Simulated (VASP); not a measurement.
Here is a VASP 6.6.1 calculation.

Contents of POSCAR:

```
CeZn2Ni
1.0
    3.8643900000      0.0000000000      0.0000000000
    0.0000000000      3.8643900000      0.0000000000
    0.0000000000      0.0000000000      4.9192680000
Ce Zn Ni
1 2 1
Direct
    0.0000000000      0.0000000000      0.0000000000
    0.0000000000      0.5000000000      0.5000000000
    0.5000000000      0.0000000000      0.5000000000
    0.5000000000      0.5000000000      0.0000000000
```

The input INCAR.step1:

```
  PREC = Accurate
  ENCUT = 520
  EDIFF = 1E-6
  ISMEAR = -1
  SIGMA = 0.05
  LREAL = F
  LASPH = T
  NELM = 100
  ALGO = Normal
  ISIF = 2
  LWAVE = F
  LCHARG = T
  ISPIN = 2
  MAGMOM = 1 0 0 1
  LORBIT = 11
  LMAXMIX = 6
  GGA = AM
```

The input KPOINTS.step1:

```
Automatic mesh
0
Gamma
  5 5 5
```

File INCAR.step2:

```
  PREC = Accurate
  ENCUT = 520
  EDIFF = 1E-6
  ISMEAR = 0
  SIGMA = 0.05
  LREAL = F
  LASPH = T
  NELM = 100
  ALGO = Normal
  ISIF = 2
  LWAVE = F
  LCHARG = F
  ISPIN = 2
  MAGMOM = 1 0 0 1
  LORBIT = 11
  LMAXMIX = 6
  GGA = AM
  ICHARG = 11
```

Contents of KPOINTS.step2:

```
path GXMGZRAZ,XR,MA
15
line-mode
reciprocal
 0.0000000000  0.0000000000  0.0000000000  G
 0.0000000000  0.5000000000  0.0000000000  X

 0.0000000000  0.5000000000  0.0000000000  X
 0.5000000000  0.5000000000  0.0000000000  M

 0.5000000000  0.5000000000  0.0000000000  M
 0.0000000000  0.0000000000  0.0000000000  G

 0.0000000000  0.0000000000  0.0000000000  G
 0.0000000000  0.0000000000  0.5000000000  Z

 0.0000000000  0.0000000000  0.5000000000  Z
 0.0000000000  0.5000000000  0.5000000000  R

 0.0000000000  0.5000000000  0.5000000000  R
 0.5000000000  0.5000000000  0.5000000000  A

 0.5000000000  0.5000000000  0.5000000000  A
 0.0000000000  0.0000000000  0.5000000000  Z

 0.0000000000  0.5000000000  0.0000000000  X
 0.0000000000  0.5000000000  0.5000000000  R

 0.5000000000  0.5000000000  0.0000000000  M
 0.5000000000  0.5000000000  0.5000000000  A
```

Potentials or basis: VASP PAW PBE potentials, release 64 (Ce, Zn, Ni).

Launch:

```sh
$ cat potpaw_PBE.64/Ce/POTCAR potpaw_PBE.64/Zn/POTCAR potpaw_PBE.64/Ni/POTCAR > POTCAR
$ cp INCAR.step1 INCAR
$ cp KPOINTS.step1 KPOINTS
$ mpirun -np 1 vasp_std > vasp.out
$ cp INCAR.step2 INCAR
$ cp KPOINTS.step2 KPOINTS
$ mpirun -np 1 vasp_std > vasp.out
```

(1) Estimate the net moment.

(2) Estimate the band gap along the path.

Answers

(1) -0.10 μB per cell.

(2) none (metal or under the smearing width).

Caveat: the magnetic or orbital state may not be the lowest; spin-orbit coupling is left out, which moves the levels of the heavy elements; without U or exact exchange the f levels are misplaced, which can close gaps and shift moments and volumes.

Run time: the AM05 band structure behind this (4 atoms in its input) took 13 min of wall time on one MPI rank of Intel Xeon Platinum 8488C (Sapphire Rapids). The host was shared with other jobs.
